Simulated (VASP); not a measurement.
# Nb3In (Cmmm) in VASP: notebook

Nb3In is run at these levels: PBEsol; tasks: single point.

Everything below comes from runs of VASP 6.6.1. Logs are shortened: lines on timing, memory, paths and dates and some standing lists are left out, and cuts for length are marked.

## (1) The cell of the first run

Symmetry: Cmmm, No. 65, orthorhombic system. Conventional cell: a = 3.416 Å, b = 4.571 Å, c = 9.293 Å, α = 90.00°, β = 90.00°, γ = 90.00°. Within 3.7 Å of Nb (site symmetry mm2) lie 10 Nb at 2.83 to 3.42 Å and 4 In at 2.93 to 3.30 Å. Within 3.7 Å of Nb (site symmetry mmm) lie 14 Nb at 2.83 to 3.42 Å. Within 3.8 Å of In (site symmetry mmm) lie 6 In at 2.85 to 3.42 Å and 8 Nb at 2.93 to 3.30 Å.

## (2) Single point, PBEsol

File INCAR:

```
SYSTEM = Nb3In
ALGO = Normal
EDIFF = 1E-6
ENCUT = 520
GGA = PS
ISIF = 2
ISMEAR = 1
LASPH = .TRUE.
LCHARG = .FALSE.
LREAL = .FALSE.
LWAVE = .FALSE.
NBANDS = 34
NELM = 100
PREC = Accurate
SIGMA = 0.15
```

File KPOINTS:

```
k-points
0
G
  8 8 3
  0 0 0
```

File POSCAR:

```
Nb3In
1.0
    1.7081709873     -2.2856878430      0.0000000000
    1.7081709873      2.2856878430      0.0000000000
    0.0000000000      0.0000000000      9.2926159913
Nb In
3 1
Direct
    0.5000000000      0.5000000000      0.7433160000
    0.0000000000      0.0000000000      0.5000000000
    0.5000000000      0.5000000000      0.2566840000
    0.0000000000      0.0000000000      0.0000000000
```

Potentials or basis: VASP PAW PBE potentials, release 64 (Nb_sv, In_d).

The run is started by

```bash
cat potpaw_PBE.64/Nb_sv/POTCAR potpaw_PBE.64/In_d/POTCAR > POTCAR
mpirun -np 1 vasp_std > vasp.out
```

OUTCAR:

```text
SYSTEM = Nb3In
   EDIFF = 1E-6
   ENCUT = 520
   GGA = PS
   ISIF = 2
   ISMEAR = 1
   LASPH = .TRUE.
   LREAL = .FALSE.
   NELM = 100
   PREC = Accurate

 ion  position               nearest neighbor table
   1  0.500  0.500  0.743-   2 2.83   2 2.83   4 2.93   4 2.93   4 3.30   4 3.30
   2  0.000  0.000  0.500-   1 2.83   3 2.83   1 2.83   3 2.83
   3  0.500  0.500  0.257-   2 2.83   2 2.83   4 2.93   4 2.93   4 3.30   4 3.30
   4  0.000  0.000  0.000-   1 2.93   3 2.93   1 2.93   3 2.93   1 3.30   3 3.30   1 3.30   3 3.30

  LATTYP: Found a base centered orthorhombic cell.
 ALAT       =     3.4163419746
 B/A-ratio  =     1.3380907766
 C/A-ratio  =     2.7200485374

  Lattice vectors:

 A1 = (   1.7081709873,  -2.2856878430,   0.0000000000)
 A2 = (   1.7081709873,   2.2856878430,   0.0000000000)
 A3 = (   0.0000000000,   0.0000000000,   9.2926159913)

Analysis of symmetry for initial positions (statically):
=====================================================================
 Subroutine PRICEL returns:
 Original cell was already a primitive cell.

 Routine SETGRP: Setting up the symmetry group for a
 base centered orthorhombic supercell.

 Subroutine GETGRP returns: Found  8 space group operations
 (whereof  8 operations were pure point group operations)
 out of a pool of  8 trial point group operations.

The static configuration has the point symmetry D_2h.

Analysis of symmetry for dynamics (positions and initial velocities):
=====================================================================
 Subroutine PRICEL returns:
 Original cell was already a primitive cell.

 Routine SETGRP: Setting up the symmetry group for a
 base centered orthorhombic supercell.

 Subroutine GETGRP returns: Found  8 space group operations
 (whereof  8 operations were pure point group operations)
 out of a pool of  8 trial point group operations.

The dynamic configuration has the point symmetry D_2h.

 Subroutine INISYM returns: Found  8 space group operations
 (whereof  8 operations are pure point group operations),
 and found     1 'primitive' translations

----------------------------------------------------------------------------------------

                                     Primitive cell

  volume of cell :      72.5632

  direct lattice vectors                    reciprocal lattice vectors
[... 89 lines left out ...]
   ENCUT  =  520.0 eV  38.22 Ry    6.18 a.u.   5.31  5.31 17.28*2*pi/ulx,y,z
   NELM   =    100;   NELMIN=  2; NELMDL= -5     # of ELM steps
   EDIFF  = 0.1E-05   stopping-criterion for ELM
   LREAL  =      F    real-space projection
   EDIFFG = 0.1E-04   stopping-criterion for IOM
   NSW    =      0    number of steps for IOM
   IBRION =     -1    ionic relax: 0-MD 1-quasi-New 2-CG
   NFREE  =      0    steps in history (QN), initial steepest desc. (CG)
   ISIF   =      2    stress and relaxation
   ISYM   =      2    0-nonsym 1-usesym 2-fastsym
   POTIM  = 0.5000    time-step for ionic-motion
   TEBEG  =    0.0;   TEEND  =   0.0 temperature during run
   PSTRESS=    0.0 pullay stress
   NELECT =      52.0000    total number of electrons
   NUPDOWN=      -1.0000    fix difference up-down
   EMIN   =  10.00;   EMAX   =-10.00  energy-range for DOS
   EFERMI =   0.00;   METHOD = LEGACY
   ISMEAR =     1;   SIGMA  =   0.15  broadening in eV -4-tet -1-fermi 0-gaus
   EFERMI_NEDOS =   21; number of points for ismear=-14 and -15
   IALGO  =     38    algorithm
   IMIX   =      4    mixing-type and parameters
     AMIX     =   0.40;   BMIX     =  1.00
     AMIX_MAG =   1.60;   BMIX_MAG =  1.00
  volume/ion in A,a.u.               =      18.14       122.42
  Fermi-wavevector in a.u.,A,eV,Ry     =   1.464999  2.768446 29.201106  2.146221
  Thomas-Fermi vector in A             =   2.580908
   LORBIT       =      0    0 simple, 1 ext, 2 COOP (PROOUT), +10 PAW based schemes
   GGA     = PS    functional components
   LHFCALC =     F    Hartree Fock is set to
   AEXX    =    0.0000 exact exchange contribution
   IVDW    =     0    specifies the selected vdW correction
   LEPSILON=     F    determine dielectric tensor
   LRPA    =     F    only Hartree local field effects (RPA)
 non-spin polarized calculation
 Methfessel and Paxton  Order N= 1 SIGMA  =   0.15
  energy-cutoff  :      520.00
  volume of cell :       72.56
 maximum number of plane-waves:      1990
 NGX is ok and might be reduce to    24
   NGX = 11   NGY = 11   NGZ = 35

 number of electron      51.9999999 magnetization

 Free energy of the ion-electron system (eV)
  ---------------------------------------------------
  ext. energy  EPLUGINS =         0.00000000
  ---------------------------------------------------
  free energy    TOTEN  =       -35.73348759 eV

  energy without entropy =      -35.73797619  energy(sigma->0) =      -35.73498379

 E-fermi :  11.3563     XC(G=0): -12.5110

 val. band max:       11.3532760691   @ k =   0.5000  -0.0000   0.3333
 cond. band min:      11.3606941662   @ k =  -0.1250   0.1250   0.0000
 fundamental gap:      0.0074180971
 Fermi energy:        11.3563002320

 k-point     1 :       0.0000    0.0000    0.0000
  band No.  band energies     occupation
      1     -43.1442      2.00000
      2     -43.1146      2.00000
      3     -42.7812      2.00000
      4     -19.6928      2.00000
      5     -19.3467      2.00000
      6     -18.8445      2.00000
[... 877 lines left out ...]
     33      15.0644      0.00000
     34      15.2538      0.00000

 [... further k-points ...]

------------------------ aborting loop because EDIFF is reached ----------------------------------------

  FORCE on cell =-STRESS in cart. coord.  units (eV):
  Direction    XX          YY          ZZ          XY          YZ          ZX
  --------------------------------------------------------------------------------------
  -------------------------------------------------------------------------------------
  Total        0.9031575      0.8350481      0.5897180      0.0000000      0.0000000      0.0000000
  in kB       19.9415001     18.4376608     13.0208305      0.0000000      0.0000000      0.0000000
  external PRESSURE =      17.1333305 kB  Pullay stress =       0.0000000 kB

 VOLUME and BASIS-vectors are now :
 -----------------------------------------------------------------------------
  energy-cutoff  :      520.00
  volume of cell :       72.56
      direct lattice vectors                 reciprocal lattice vectors
     1.708170987 -2.285687843  0.000000000     0.292710744 -0.218752531  0.000000000
     1.708170987  2.285687843  0.000000000     0.292710744  0.218752531  0.000000000
     0.000000000  0.000000000  9.292615991     0.000000000  0.000000000  0.107612324

 POSITION                                       TOTAL-FORCE (eV/Angst)
 -----------------------------------------------------------------------------------
      1.70817      0.00000      6.90735        -0.000000      0.000000     -0.092038
      0.00000      0.00000      4.64631         0.000000      0.000000      0.000000
      1.70817      0.00000      2.38527        -0.000000      0.000000      0.092038
      0.00000      0.00000      0.00000         0.000000      0.000000      0.000000
 -----------------------------------------------------------------------------------
    total drift:                               -0.000000     -0.000000     -0.000000

  FREE ENERGIE OF THE ION-ELECTRON SYSTEM (eV)
  ---------------------------------------------------
  free  energy   TOTEN  =       -35.7334875882 eV

  energy  without entropy=      -35.7379761928  energy(sigma->0) =      -35.73498379
```

stdout:

```text
POSCAR found type information on POSCAR NbIn
 POSCAR found :  2 types and       4 ions
 scaLAPACK will be used
 -----------------------------------------------------------------------------
|                                                                             |
|                                                                             |
|     You enforced a specific xc type in the INCAR file but a different       |
|     I HOPE YOU KNOW WHAT YOU ARE DOING!                                     |
|                                                                             |
 -----------------------------------------------------------------------------

 LDA part: xc-table for (Slater+PW92), standard interpolation
 POSCAR, INCAR and KPOINTS ok, starting setup
 FFT: planning ... GRIDC
 FFT: planning ... GRID_SOFT
 FFT: planning ... GRID
 WAVECAR not read
 entering main loop
```

Run time: 3.3 min. Hardware: 1 thread of Intel Xeon 8259CL, shared host; peak memory 0.24 GiB.

Results:

```yaml
Free_energy: -35.7335 eV
Pressure: 1.7 GPa
Largest_force: 0.092 eV/Å
Band_gap_on_the_k_mesh: zero (bands 26 and 27 overlap by 1.36 eV)
```

Forces on the atoms (eV/Å):
```
Nb   0.000  0.000 -0.092
Nb   0.000  0.000  0.000
Nb   0.000  0.000  0.092
In   0.000  0.000  0.000
```

Stress tensor (GPa, compression positive):
```
1.99 0.00 0.00
0.00 1.84 0.00
0.00 0.00 1.30
```

Levels at points of the mesh, in eV from the Fermi level:
| k point | band 24 | band 25 | band 26 | band 27 | band 28 | band 29 |
| --- | --- | --- | --- | --- | --- | --- |
| (0.00, 0.00, 0.00) | -1.36 | -0.31 | 0.51 | 0.62 | 1.25 | 2.09 |
| (0.50, 0.00, 0.00) | -1.46 | -1.11 | 0.56 | 1.03 | 2.26 | 2.67 |
| (0.50, 0.50, 0.00) | -0.51 | -0.48 | 0.05 | 0.93 | 1.13 | 2.45 |

Caveat: the PAW data sets were made with another functional, which shifts forces and pressure a little; spin-orbit coupling is left out, which moves the levels of the heavy elements.

## (3) Single point, PBEsol

This run uses another cell than the first one, of 18.71 Å³/atom.

File INCAR:

```
SYSTEM = Nb3In
PREC = Accurate
ENCUT = 520
EDIFF = 1E-6
ISMEAR = 1
SIGMA = 0.15
LREAL = .False.
LASPH = .True.
NELM = 100
ALGO = Normal
ISIF = 2
LWAVE = .False.
LCHARG = .True.
GGA = PS
LELF = .True.
LVHAR = .True.
NBANDS = 34
```

File KPOINTS:

```
regular mesh
0
Gamma
  8 8 3
  0 0 0
```

File POSCAR:

```
Nb3In
1.0
    1.7259657157     -2.3094988050      0.0000000000
    1.7259657157      2.3094988050      0.0000000000
    0.0000000000      0.0000000000      9.3894210414
Nb In
3 1
Direct
    0.5000000000      0.5000000000      0.7433160000
    0.0000000000      0.0000000000      0.5000000000
    0.5000000000      0.5000000000      0.2566840000
    0.0000000000      0.0000000000      0.0000000000
```

Potentials or basis: VASP PAW PBE potentials, release 64 (Nb_sv, In_d).

The run is started by

```bash
cat potpaw_PBE.64/Nb_sv/POTCAR potpaw_PBE.64/In_d/POTCAR > POTCAR
mpirun -np 1 vasp_std > vasp.out
```

Wall time 3.1 min (1 thread of Intel Xeon 8259CL, shared host); peak memory 0.25 GiB.

The run converged. Its results:

```
Free energy            : -35.7235 eV
Pressure               : -3.2 GPa
Largest force          : 0.179 eV/Å
Band gap on the k mesh : zero (bands 26 and 27 overlap by 1.31 eV)
```

Forces on the atoms (eV/Å):
```
Nb   0.000  0.000 -0.179
Nb   0.000  0.000  0.000
Nb   0.000  0.000  0.179
In   0.000  0.000  0.000
```

Stress tensor (GPa, compression positive):
```
-2.84  0.00  0.00
 0.00 -3.21  0.00
 0.00  0.00 -3.61
```

Levels at points of the mesh, in eV from the Fermi level:
```tsv
k point	band 22	band 23	band 24	band 25	band 26	band 27	band 28	band 29	band 30	band 31
(0.00, 0.00, 0.00)	-1.87	-1.55	-1.27	-0.26	0.52	0.63	1.17	2.03	2.74	2.90
(0.50, 0.00, 0.00)	-2.57	-2.03	-1.37	-1.05	0.51	0.96	2.20	2.60	2.62	2.65
(0.50, 0.50, 0.00)	-3.10	-1.49	-0.55	-0.43	0.05	0.91	1.12	2.40	3.32	4.17
```

Caveat: the cell stands under tension; the PAW data sets were made with another functional, which shifts forces and pressure a little; spin-orbit coupling is left out, which moves the levels of the heavy elements.

## (4) Single point, PBEsol

This run uses another cell than the first one, of 19.29 Å³/atom.

File INCAR:

```
SYSTEM = Nb3In
  PREC = Accurate
  ENCUT = 520
  EDIFF = 1E-6
  ISMEAR = 1
  SIGMA = 0.15
  LREAL = .False.
  LASPH = .True.
  NELM = 60
  ALGO = Normal
  ISIF = 2
  LWAVE = .False.
  LCHARG = .False.
  GGA = PS
  NBANDS = 34
```

File KPOINTS:

```
Automatic mesh
0
Gamma
  8 8 3
  0 0 0
```

File POSCAR:

```
Nb3In
1.0
    1.7434008929     -2.3328286548      0.0000000000
    1.7434008929      2.3328286548      0.0000000000
    0.0000000000      0.0000000000      9.4842700978
Nb In
3 1
Direct
    0.5000000000      0.5000000000      0.7433160000
    0.0000000000      0.0000000000      0.5000000000
    0.5000000000      0.5000000000      0.2566840000
    0.0000000000      0.0000000000      0.0000000000
```

The run is started by

```bash
cat potpaw_PBE.64/Nb_sv/POTCAR potpaw_PBE.64/In_d/POTCAR > POTCAR
mpirun -np 1 vasp_std > vasp.out
```

Run time: 3.2 min. Hardware: 1 thread of Intel Xeon 8259CL, shared host; peak memory 0.25 GiB.

Results (log left out):

```yaml
Free_energy: -35.6482 eV
Pressure: -7.4 GPa
Largest_force: 0.263 eV/Å
Band_gap_on_the_k_mesh: zero (bands 26 and 27 overlap by 1.26 eV)
```

Forces in eV/Å, atoms in the order of the input:
```
Nb   0.000  0.000 -0.263
Nb   0.000  0.000  0.000
Nb   0.000  0.000  0.263
In   0.000  0.000  0.000
```

Stress tensor (GPa, compression positive):
```
-6.97  0.00  0.00
 0.00 -7.49  0.00
 0.00  0.00 -7.80
```

Levels at points of the mesh, in eV from the Fermi level:
```
           k point  band 22  band 23  band 24  band 25  band 26  band 27  band 28  band 29  band 30  band 31
(0.00, 0.00, 0.00)    -1.77    -1.48    -1.19    -0.22     0.53     0.63     1.09     1.98     2.67     2.82
(0.50, 0.00, 0.00)    -2.46    -1.94    -1.29    -1.00     0.46     0.89     2.13     2.52     2.55     2.57
(0.50, 0.50, 0.00)    -2.95    -1.41    -0.60    -0.39     0.05     0.88     1.10     2.33     3.21     4.07
```

Caveat: the cell stands under tension; the PAW data sets were made with another functional, which shifts forces and pressure a little; spin-orbit coupling is left out, which moves the levels of the heavy elements.

(Part 1 of 2 ends here.)
